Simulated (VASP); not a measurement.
Write the native input for VASP 6.6.1 that does the following.

* Task: single point
* Functional: PBEsol
* Potentials or basis: VASP PAW PBE potentials, release 64 (Gd, Pd)
* Cutoff: 520 eV
* k mesh: 5 × 5 × 5
* Occupations: fermi-dirac, width 0.1 eV
* Spin: collinear spin, typed start
* Starting moments: [4.9, 0.0, 0.0, 0.0] μB
* Dipole correction: no
* Further INCAR settings: ALGO = Normal; EDIFF = 1e-07; NBANDS = 36

The structure of GdPd3 lies in POSCAR:

```
GdPd3
1.0
    4.0712686755      0.0000000000      0.0000000000
    0.0000000000      4.0712686755      0.0000000000
    0.0000000000      0.0000000000      4.0712686755
Gd Pd
1 3
Direct
    0.0000000000      0.0000000000      0.0000000000
    0.0000000000      0.5000000000      0.5000000000
    0.5000000000      0.0000000000      0.5000000000
    0.5000000000      0.5000000000      0.0000000000
```

One way to write it, as run:

INCAR

```
ALGO = Normal ; EDIFF = 1E-7
ENCUT = 520 ; GGA = PS
ISIF = 2 ; ISMEAR = -1
ISPIN = 2 ; LASPH = True
LCHARG = False ; LMAXMIX = 6
LORBIT = 11 ; LREAL = False
LWAVE = False ; MAGMOM = 4.9 0 0 0
NBANDS = 36 ; NELM = 150
PREC = Accurate ; SIGMA = 0.1
```

KPOINTS

```
k-points
0
Gamma
  5 5 5
```

Potentials or basis: VASP PAW PBE potentials, release 64 (Gd, Pd).

Run with:

```console
$ cat potpaw_PBE.64/Gd/POTCAR potpaw_PBE.64/Pd/POTCAR > POTCAR
$ mpirun -np 1 vasp_std > vasp.out
```

It gave:

```
Pressure                                              : 0.0 GPa
Band gap on the k mesh                                : none (metal or under the smearing width)
Net moment                                            : 7.12 μB per cell
Site moments                                          : Gd +6.81; Pd +0.02 μB
Valence electrons inside the program's atomic spheres : Gd 15.29; Pd 9.48
```

Caveat: the PAW data sets were made with another functional, which shifts forces and pressure a little; spin-orbit coupling is left out, which moves the levels of the heavy elements; without U or exact exchange the f levels are misplaced, which can shift volumes.

Run time: 98 s on 1 thread of Intel(R) Xeon(R) Platinum 8488C (Sapphire Rapids), with other jobs on the host, peak memory 0.21 GiB.
